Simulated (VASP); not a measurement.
Na2TcF6: equation of state with PBE

Crystal: Na2TcF6.

```
Tc Na F
1.0
     5.54392    0.00000    0.00000
    -2.77196    4.80117    0.00000
     0.00000    0.00000    4.21389
Tc Na F
1 2 6
Direct
  0.00000 0.00000 0.00000
  0.66667 0.33333 0.32470
  0.33333 0.66667 0.67530
  0.17143 0.82857 0.24316
  0.17143 0.34287 0.24316
  0.65713 0.82857 0.24316
  0.82857 0.17143 0.75684
  0.82857 0.65713 0.75684
  0.34287 0.17143 0.75684
```

The cell comes from a database or a generator and needn't be the stable form of this composition.

| Item | Value |
| --- | --- |
| Program | VASP 6.6.1 |
| Task | equation of state |
| Functional | PBE |
| Potentials or basis | VASP PAW PBE potentials, release 64 (Tc_pv, Na_pv, F) |
| Cutoff | 520 eV |
| k mesh | 6 × 6 × 6 |
| Occupations | fermi-dirac, width 0.05 eV |
| Spin | no spin polarisation |

```json
{
 "Equilibrium volume": "12.91 Å³/atom",
 "Bulk modulus at fixed shape and positions": "93 GPa",
 "Pressure derivative of the bulk modulus": "4.6"
}
```

Energy against volume, from the lowest point:
| volume (Å³/atom) | energy (meV/atom) |
| --- | --- |
| 11.715 | 38.34 |
| 11.964 | 23.05 |
| 12.213 | 11.98 |
| 12.462 | 4.71 |
| 12.712 | 0.83 |
| 12.961 | 0.00 |
| 13.210 | 1.92 |

All runs of the series together: 19 min on 1 thread of Intel(R) Xeon(R) Platinum 8559C (Emerald Rapids), on a shared host.

Caveat: the cell was scaled at fixed shape and fractional positions, which overstates the stiffness of a crystal with free parameters, most of all of layers and chains.
